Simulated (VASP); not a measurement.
# Zr8CO16F4 in VASP: further runs

Runs on Zr8CO16F4. Level: PBE. Tasks: single point.

Program: VASP 6.6.1. These are calculated values, not measurements. Logs are shortened: lines on timing, memory, paths and dates and some standing lists are left out, and cuts for length are marked.

### Step 1. The cell of the first run

The cell holds a slab with vacuum, 29 atoms: a = 5.678 Å, b = 10.692 Å, c = 18.259 Å, α = 90.00°, β = 90.00°, γ = 90.00°.

### Step 2. Single point, PBE

File INCAR:

```
SYSTEM = Zr8CO16F4
PREC = Accurate
ENCUT = 520
EDIFF = 1E-6
ISMEAR = -1
SIGMA = 0.05
LREAL = Auto
LASPH = .TRUE.
NELM = 60
ALGO = Normal
ISIF = 2
LWAVE = .FALSE.
LCHARG = .FALSE.
GGA = PE
NBANDS = 132
```

File KPOINTS:

```
Automatic mesh
0
G
  2 1 1
  0 0 0
```

File POSCAR:

```
Zr8CO16F4
1.0
    5.6783560000      0.0000000000      0.0000000000
    0.0000000000     10.6917730000      0.0000000000
    0.0000000000      0.0000000000     18.2587670000
Zr O C F
8 16 1 4
Direct
    0.0000000000      0.0000000000      0.0547682108
    0.7633195242      0.7393815787      0.1164919844
    0.5000038744      0.5000012627      0.0547682108
    0.2535064726      0.2456187575      0.1212896796
    0.5108696954     -0.0006734150      0.2246427702
    0.2693913520      0.7316934245      0.2684573389
    0.9701223382      0.5030129240      0.2164494459
    0.7680215893      0.2472742360      0.2666883257
    0.5000038744      0.7016048695      0.0547682108
    0.0000000000      0.7983895655      0.0547682108
    0.7756118144      0.5502080899      0.1212677724
    0.7513090056      0.9688290240      0.1259778385
    0.0000000000      0.2016036068      0.0547682108
    0.5000038744      0.2983883029      0.0547682108
    0.2596173963      0.0452029799      0.1227081763
    0.2769815771      0.4865703752      0.1330045999
    1.0559746518      0.7048410025      0.1940602013
    0.5606552319      0.8008400478      0.2137986645
    0.1503251998      0.5526772781      0.3049329673
    0.2693209091      0.8951929675      0.3003872058
    0.5106583666      0.1947198093      0.1996739429
    1.0399664973      0.2979767715      0.2152993135
    0.7318491479      0.0647787790      0.3020412057
    0.6715500050      0.4354750143      0.2616934648
    0.3728543966      0.6525484595      0.4680491295
    0.1570524990      0.6645763991      0.4745391625
    0.4194523908      0.5458121866      0.4354510904
    0.4615948701      0.7382779264      0.4293608654
    0.4855454642      0.6478906726      0.5376650022
```

Potentials or basis: VASP PAW PBE potentials, release 64 (Zr_sv, O, C, F).

Launch:

```sh
cat potpaw_PBE.64/Zr_sv/POTCAR potpaw_PBE.64/O/POTCAR potpaw_PBE.64/C/POTCAR potpaw_PBE.64/F/POTCAR > POTCAR
mpirun -np 1 vasp_std > vasp.out
```

OUTCAR:

```text
SYSTEM = Zr8CO16F4
   PREC = Accurate
   ENCUT = 520
   EDIFF = 1E-6
   ISMEAR = -1
   LREAL = Auto
   LASPH = .TRUE.
   NELM = 60
   ISIF = 2
   GGA = PE

 ion  position               nearest neighbor table
   1  0.000  0.000  0.055-  12 1.95  15 1.99  13 2.16  10 2.16   4 3.23   2 3.29
   2  0.763  0.739  0.116-  10 1.86   9 1.92  11 2.03  17 2.21  18 2.22  12 2.46   3 3.17   1 3.29
                             7 3.33   5 3.70
   3  0.500  0.500  0.055-  16 1.91  11 2.05   9 2.16  14 2.16   2 3.17   4 3.29
   4  0.254  0.246  0.121-  14 1.94  13 1.94  21 2.12  15 2.14  22 2.17  16 2.59   1 3.23   3 3.29
                             5 3.55   7 3.63   8 3.83
   5  0.511  0.999  0.225-  23 2.02  21 2.14  18 2.15  20 2.24  12 2.28  15 2.40   8 3.12   6 3.27
                             4 3.55   2 3.70
   6  0.269  0.732  0.268-  20 1.84  17 1.84  18 2.07  19 2.14   7 3.13   5 3.27
   7  0.970  0.503  0.216-  19 1.98  24 2.02  11 2.12  22 2.23  17 2.25  16 2.32   8 3.10   6 3.13
                             2 3.33   4 3.63
   8  0.768  0.247  0.267-  22 1.89  21 1.99  23 2.07  24 2.09   7 3.10   5 3.12   4 3.83
   9  0.500  0.702  0.055-   2 1.92   3 2.16
  10  0.000  0.798  0.055-   2 1.86   1 2.16
  11  0.776  0.550  0.121-   2 2.03   3 2.05   7 2.12
  12  0.751  0.969  0.126-   1 1.95   5 2.28   2 2.46
  13  0.000  0.202  0.055-   4 1.94   1 2.16
  14  0.500  0.298  0.055-   4 1.94   3 2.16
  15  0.260  0.045  0.123-   1 1.99   4 2.14   5 2.40
  16  0.277  0.487  0.133-   3 1.91   7 2.32   4 2.59
  17  0.056  0.705  0.194-   6 1.84   2 2.21   7 2.25
  18  0.561  0.801  0.214-   6 2.07   5 2.15   2 2.22
  19  0.150  0.553  0.305-   7 1.98   6 2.14
  20  0.269  0.895  0.300-   6 1.84   5 2.24
  21  0.511  0.195  0.200-   8 1.99   4 2.12   5 2.14
  22  0.040  0.298  0.215-   8 1.89   4 2.17   7 2.23
  23  0.732  0.065  0.302-   5 2.02   8 2.07
  24  0.672  0.435  0.262-   7 2.02   8 2.09
  25  0.373  0.653  0.468-  26 1.24  28 1.26  27 1.31  29 1.42
  26  0.157  0.665  0.475-  25 1.24
  27  0.419  0.546  0.435-  25 1.31
  28  0.462  0.738  0.429-  25 1.26
  29  0.486  0.648  0.538-  25 1.42

  LATTYP: Found a simple orthorhombic cell.
 ALAT       =     5.6783560000
 B/A-ratio  =     1.8828993814
 C/A-ratio  =     3.2155023391

  Lattice vectors:

 A1 = (   5.6783560000,   0.0000000000,   0.0000000000)
 A2 = (   0.0000000000,  10.6917730000,   0.0000000000)
 A3 = (   0.0000000000,   0.0000000000,  18.2587670000)

Analysis of symmetry for initial positions (statically):
=====================================================================
 Subroutine PRICEL returns:
 Original cell was already a primitive cell.

 Routine SETGRP: Setting up the symmetry group for a
 simple orthorhombic supercell.

 Subroutine GETGRP returns: Found  1 space group operations
 (whereof  1 operations were pure point group operations)
 out of a pool of  8 trial point group operations.

The static configuration has the point symmetry C_1 .

Analysis of symmetry for dynamics (positions and initial velocities):
=====================================================================
 Subroutine PRICEL returns:
 Original cell was already a primitive cell.

 Routine SETGRP: Setting up the symmetry group for a
 simple orthorhombic supercell.

 Subroutine GETGRP returns: Found  1 space group operations
 (whereof  1 operations were pure point group operations)
 out of a pool of  8 trial point group operations.

The dynamic configuration has the point symmetry C_1 .

 Subroutine INISYM returns: Found  1 space group operations
 (whereof  1 operations are pure point group operations),
 and found     1 'primitive' translations

----------------------------------------------------------------------------------------

                                     Primitive cell

  volume of cell :    1108.5207

  direct lattice vectors                    reciprocal lattice vectors
     5.678356000  0.000000000  0.000000000     0.176107310  0.000000000  0.000000000
     0.000000000 10.691773000  0.000000000     0.000000000  0.093529857  0.000000000
     0.000000000  0.000000000 18.258767000     0.000000000  0.000000000  0.054768211

  length of vectors
     5.678356000 10.691773000 18.258767000     0.176107310  0.093529857  0.054768211

  position of ions in fractional coordinates (direct lattice)
     0.000000000  0.000000000  0.054768211
     0.763319524  0.739381579  0.116491984
     0.500003874  0.500001263  0.054768211
     0.253506473  0.245618757  0.121289680
     0.510869695  0.999326585  0.224642770
     0.269391352  0.731693425  0.268457339
[... 21 lines left out ...]
     0.461594870  0.738277926  0.429360865
     0.485545464  0.647890673  0.537665002

  ion indices of the primitive-cell ions
   primitive index   ion index
                 1           1
                 2           2
                 3           3
                 4           4
                 5           5
                 6           6
[... 21 lines left out ...]
                28          28
                29          29

----------------------------------------------------------------------------------------

 KPOINTS: Automatic mesh

Automatic generation of k-mesh.
 Grid dimensions read from file:
 generate k-points for:    2    1    1

 Generating k-lattice:

  Cartesian coordinates                     Fractional coordinates (reciprocal lattice)
     0.088053655  0.000000000  0.000000000     0.500000000  0.000000000  0.000000000
     0.000000000  0.093529857  0.000000000     0.000000000  1.000000000  0.000000000
     0.000000000  0.000000000  0.054768211     0.000000000  0.000000000  1.000000000

  Length of vectors
     0.088053655  0.093529857  0.054768211

  Shift w.r.t. Gamma in fractional coordinates (k-lattice)
     0.000000000  0.000000000  0.000000000

 Subroutine IBZKPT returns following result:
 ===========================================

 Found      2 irreducible k-points:

 Following reciprocal coordinates:
            Coordinates               Weight
  0.000000  0.000000  0.000000      1.000000
  0.500000  0.000000  0.000000      1.000000
   k-points           NKPTS =      2   k-points in BZ     NKDIM =      2   number of bands    NBANDS=    132
   number of dos      NEDOS =    301   number of ions     NIONS =     29
   total plane-waves  NPLWV = 470400
   dimension x,y,z NGX =    42 NGY =   80 NGZ =  140
   dimension x,y,z NGXF=    84 NGYF=  160 NGZF=  280
   ions per type =               8  16   1   4
   NGX,Y,Z   is equivalent  to a cutoff of  12.30, 12.44, 12.75 a.u.
   NGXF,Y,Z  is equivalent  to a cutoff of  24.59, 24.88, 25.49 a.u.
 SYSTEM =  Zr8CO16F4
   PREC   = accura    normal or accurate (medium, high low for compatibility)
   ISTART =      0    job   : 0-new  1-cont  2-samecut
   ICHARG =      2    charge: 1-file 2-atom 10-const
   ISPIN  =      1    spin polarized calculation?
   LNONCOLLINEAR =      F non collinear calculations
   LSORBIT =      F    spin-orbit coupling
   LASPH  =      T    aspherical Exc in radial PAW
   ENCUT  =  520.0 eV  38.22 Ry    6.18 a.u.  10.56 19.88 33.95*2*pi/ulx,y,z
   NELM   =     60;   NELMIN=  2; NELMDL= -5     # of ELM steps
   EDIFF  = 0.1E-05   stopping-criterion for ELM
   LREAL  =      T    real-space projection
   EDIFFG = 0.1E-04   stopping-criterion for IOM
   NSW    =      0    number of steps for IOM
   IBRION =     -1    ionic relax: 0-MD 1-quasi-New 2-CG
   NFREE  =      0    steps in history (QN), initial steepest desc. (CG)
   ISIF   =      2    stress and relaxation
   ISYM   =      2    0-nonsym 1-usesym 2-fastsym
   POTIM  = 0.5000    time-step for ionic-motion
   TEBEG  =    0.0;   TEEND  =   0.0 temperature during run
   PSTRESS=    0.0 pullay stress
   NELECT =     224.0000    total number of electrons
   NUPDOWN=      -1.0000    fix difference up-down
   EMIN   =  10.00;   EMAX   =-10.00  energy-range for DOS
   EFERMI =   0.00;   METHOD = LEGACY
   ISMEAR =    -1;   SIGMA  =   0.05  broadening in eV -4-tet -1-fermi 0-gaus
   EFERMI_NEDOS =   21; number of points for ismear=-14 and -15
   IALGO  =     38    algorithm
   IMIX   =      4    mixing-type and parameters
     AMIX     =   0.40;   BMIX     =  1.00
     AMIX_MAG =   1.60;   BMIX_MAG =  1.00
  volume/ion in A,a.u.               =      38.22       257.95
  Fermi-wavevector in a.u.,A,eV,Ry     =   0.960674  1.815411 12.556754  0.922895
  Thomas-Fermi vector in A             =   2.089979
   LORBIT       =      0    0 simple, 1 ext, 2 COOP (PROOUT), +10 PAW based schemes
   GGA     = PE    functional components
[... 5 lines left out ...]
 non-spin polarized calculation
  energy-cutoff  :      520.00
  volume of cell :     1108.52
 maximum number of plane-waves:     29893
   NGX = 21   NGY = 39   NGZ = 67

 number of electron     223.9999991 magnetization

 Free energy of the ion-electron system (eV)
  ---------------------------------------------------
  ext. energy  EPLUGINS =         0.00000000
  ---------------------------------------------------
  free energy    TOTEN  =      -240.92161828 eV

  energy without entropy =     -240.92161828  energy(sigma->0) =     -240.92161828

 E-fermi :  -1.2499     XC(G=0):  -4.4271

 val. band max:       -2.5267215131   @ k =   0.0000   0.0000   0.0000
 cond. band min:       0.5408717745   @ k =   0.0000   0.0000   0.0000
 fundamental gap:      3.0675932876
 Fermi energy:        -1.2498878867

 k-point     1 :       0.0000    0.0000    0.0000
  band No.  band energies     occupation
      1     -50.7301      2.00000
      2     -50.6107      2.00000
      3     -50.5503      2.00000
      4     -50.4823      2.00000
      5     -49.8408      2.00000
      6     -49.5853      2.00000
[... 116 lines left out ...]
    123       1.9704      0.00000
    124       2.0999      0.00000

 k-point     2 :       0.5000    0.0000    0.0000
  band No.  band energies     occupation
      1     -50.7301      2.00000
      2     -50.6107      2.00000
      3     -50.5502      2.00000
      4     -50.4823      2.00000
      5     -49.8408      2.00000
      6     -49.5853      2.00000
[... 116 lines left out ...]
    123       1.9484      0.00000
    124       2.0202      0.00000
 [bands above 124 left out]

------------------------ aborting loop because EDIFF is reached ----------------------------------------

  FORCE on cell =-STRESS in cart. coord.  units (eV):
  Direction    XX          YY          ZZ          XY          YZ          ZX
  --------------------------------------------------------------------------------------
  -------------------------------------------------------------------------------------
  Total       14.1422233    -10.8862573      0.2473899     -3.1116373     -0.7325667      0.1191760
  in kB       20.4401688    -15.7342261      0.3575598     -4.4973404     -1.0588001      0.1722486
  external PRESSURE =       1.6878342 kB  Pullay stress =       0.0000000 kB

 VOLUME and BASIS-vectors are now :
 -----------------------------------------------------------------------------
  energy-cutoff  :      520.00
  volume of cell :     1108.52
      direct lattice vectors                 reciprocal lattice vectors
     5.678356000  0.000000000  0.000000000     0.176107310  0.000000000  0.000000000
     0.000000000 10.691773000  0.000000000     0.000000000  0.093529857  0.000000000
     0.000000000  0.000000000 18.258767000     0.000000000  0.000000000  0.054768211

 POSITION                                       TOTAL-FORCE (eV/Angst)
 -----------------------------------------------------------------------------------
      0.00000      0.00000      1.00000        -0.327926      0.067835      3.050698
      4.33440      7.90530      2.12700        -0.855720      2.296321      2.043114
      2.83920      5.34590      1.00000        -0.177055      0.692265      3.177565
      1.43950      2.62610      2.21460         0.149123      0.272027     -0.479680
      2.90090     10.68457      4.10170         0.020322     -2.323490      0.242324
      1.52970      7.82310      4.90170         2.395869     -1.841115      0.821311
[... 21 lines left out ...]
      2.62110      7.89350      7.83960         1.970943      3.806768     -1.983280
      2.75710      6.92710      9.81710        -0.682081      0.402492     -0.940213
 -----------------------------------------------------------------------------------
    total drift:                               -0.018498      0.010485      0.025821

  FREE ENERGIE OF THE ION-ELECTRON SYSTEM (eV)
  ---------------------------------------------------
  free  energy   TOTEN  =      -240.9216182784 eV

  energy  without entropy=     -240.9216182783  energy(sigma->0) =     -240.92161828
```

Wall time 17 min (1 thread of Oxide Virtual Turin-like, shared host); peak memory 0.97 GiB.

Results:

* Free energy: -240.9216 eV
* Largest force: 5.619 eV/Å
* Band gap on the k mesh: 3.07 eV, direct

Forces on the atoms (eV/Å):
```
Zr  -0.328  0.068  3.051
Zr  -0.856  2.296  2.043
Zr  -0.177  0.692  3.178
Zr   0.149  0.272 -0.480
Zr   0.020 -2.323  0.242
Zr   2.396 -1.841  0.821
Zr   1.297  0.028  0.701
Zr  -2.637  0.551  0.633
O   -0.892 -2.178 -1.846
O    1.554  2.628 -2.608
O   -0.446 -1.931 -0.824
O    0.135  0.389  0.031
O   -0.424 -1.463 -1.040
O    0.090  2.278 -1.071
O    0.011 -0.956  0.538
O   -0.315 -1.118 -0.702
O   -2.232 -0.636 -1.358
O    0.357 -0.357 -0.518
O   -0.233  0.727 -0.713
O   -0.165  3.578  0.058
O    0.833 -0.324  0.893
O    1.046  0.446 -0.738
O   -0.492  0.571 -1.055
O    1.225 -1.277  0.491
C    3.577 -3.091  2.422
F   -5.415  0.879  1.217
F    0.631 -2.117 -0.444
F    1.971  3.807 -1.983
F   -0.682  0.402 -0.940
```

Caveat: the k points lie up to 0.59 Å⁻¹ apart.

### Step 3. Single point, PBE

File INCAR:

```
SYSTEM = Zr8CO16F4
PREC = Accurate
ENCUT = 520
EDIFF = 1E-6
ISMEAR = -1
SIGMA = 0.05
LREAL = Auto
LASPH = .True.
NELM = 100
ALGO = Normal
ISIF = 2
LWAVE = .False.
LCHARG = .False.
GGA = PE
NBANDS = 132
```

File KPOINTS:

```
regular mesh
0
Gamma
  2 1 1
  0 0 0
```

File POSCAR:

```
Zr8CO16F4
1.0
    5.6783560000      0.0000000000      0.0000000000
    0.0000000000     10.6917730000      0.0000000000
    0.0000000000      0.0000000000     18.2587670000
Zr O C F
8 16 1 4
Direct
    0.0000000000      0.0000000000      0.0547682108
    0.7388758296      0.7656541156      0.1200847790
    0.5000038744      0.5000012627      0.0547682108
    0.2640024683      0.2497995421      0.1214211233
    0.5253281055     -0.0120653516      0.2214114458
    0.2490685684      0.7556277149      0.2718310607
    1.0218274444      0.5056224071      0.2162413267
    0.7540034475      0.2536529722      0.2609102794
    0.5000038744      0.7016048695      0.0547682108
    0.0000000000      0.7983895655      0.0547682108
    0.7641472285      0.5230002545      0.1187977260
    0.7250690165      0.9530411841      0.1280699841
    0.0000000000      0.2016036068      0.0547682108
    0.5000038744      0.2983883029      0.0547682108
    0.2512522991     -0.0005705321      0.1228779578
    0.2431689736      0.4372053166      0.1257861497
    0.9700695060      0.7099383797      0.2060873004
    0.5693373223      0.7905798224      0.2236678961
    0.2130722343      0.5690262971      0.3031310931
    0.2507944201      0.9272737085      0.2993247025
    0.4533354372      0.1762944275      0.2151350088
    1.0242225038      0.2736777146      0.2051179031
    0.8051626210      0.0725230511      0.2739889282
    0.7632314705      0.4461000061      0.2865746630
    0.3102306372      0.6596567286      0.4944857448
    0.0752506535      0.7011372202      0.4941352283
    0.3391650682      0.5664074611      0.4391588983
    0.4329598215      0.7658692342      0.4735916724
    0.4029511359      0.6278659302      0.5686254718
```

Potentials or basis: VASP PAW PBE potentials, release 64 (Zr_sv, O, C, F).

Launch:

```sh
cat potpaw_PBE.64/Zr_sv/POTCAR potpaw_PBE.64/O/POTCAR potpaw_PBE.64/C/POTCAR potpaw_PBE.64/F/POTCAR > POTCAR
mpirun -np 1 vasp_std > vasp.out
```

Run time: 17 min. Hardware: 1 thread of Oxide Virtual Turin-like, shared host; peak memory 0.97 GiB.

Results (log left out):

| Quantity | Value |
| --- | --- |
| Free energy | -239.8723 eV |
| Largest force | 4.065 eV/Å |
| Band gap on the k mesh | 2.75 eV, direct |

Forces on the atoms (eV/Å):
```
Zr   0.365 -0.361  2.826
Zr   0.728 -2.329  0.091
Zr   0.773 -0.183  2.739
Zr  -0.957 -2.718 -0.239
Zr   0.017  1.271  1.355
Zr  -0.162 -1.541 -0.541
Zr  -1.584  0.167  1.700
Zr  -1.458 -0.247  0.889
O   -1.080 -2.356 -1.094
O    0.072  2.101 -1.385
O   -0.496  0.085 -0.037
O    0.730  1.784 -1.099
O    0.392 -2.534 -0.533
O    1.799  1.866 -2.213
O   -0.148  0.889 -0.147
O    0.141  3.019  0.537
O    2.167 -1.142  0.253
O   -2.245 -0.035  0.334
O   -0.083  0.610 -1.789
O    0.987  0.535 -0.486
O    0.323  1.483 -0.767
O   -0.182  1.819  0.176
O   -1.089 -0.979  0.505
O    0.910 -1.169 -1.416
C    0.361  1.017 -0.530
F    2.006 -1.655  0.736
F   -0.219  1.985  3.357
F   -0.245 -1.646  0.403
F   -1.820  0.265 -3.625
```

Levels at points of the mesh, in eV from the valence-band top:
```
           k point  band 109  band 110  band 111  band 112  band 113  band 114  band 115  band 116
(0.00, 0.00, 0.00)     -0.33     -0.31     -0.16      0.00      2.75      2.93      3.24      3.53
(0.50, 0.00, 0.00)     -0.41     -0.33     -0.30     -0.05      3.03      3.20      3.55      3.59
```

Caveat: the k points lie up to 0.59 Å⁻¹ apart.
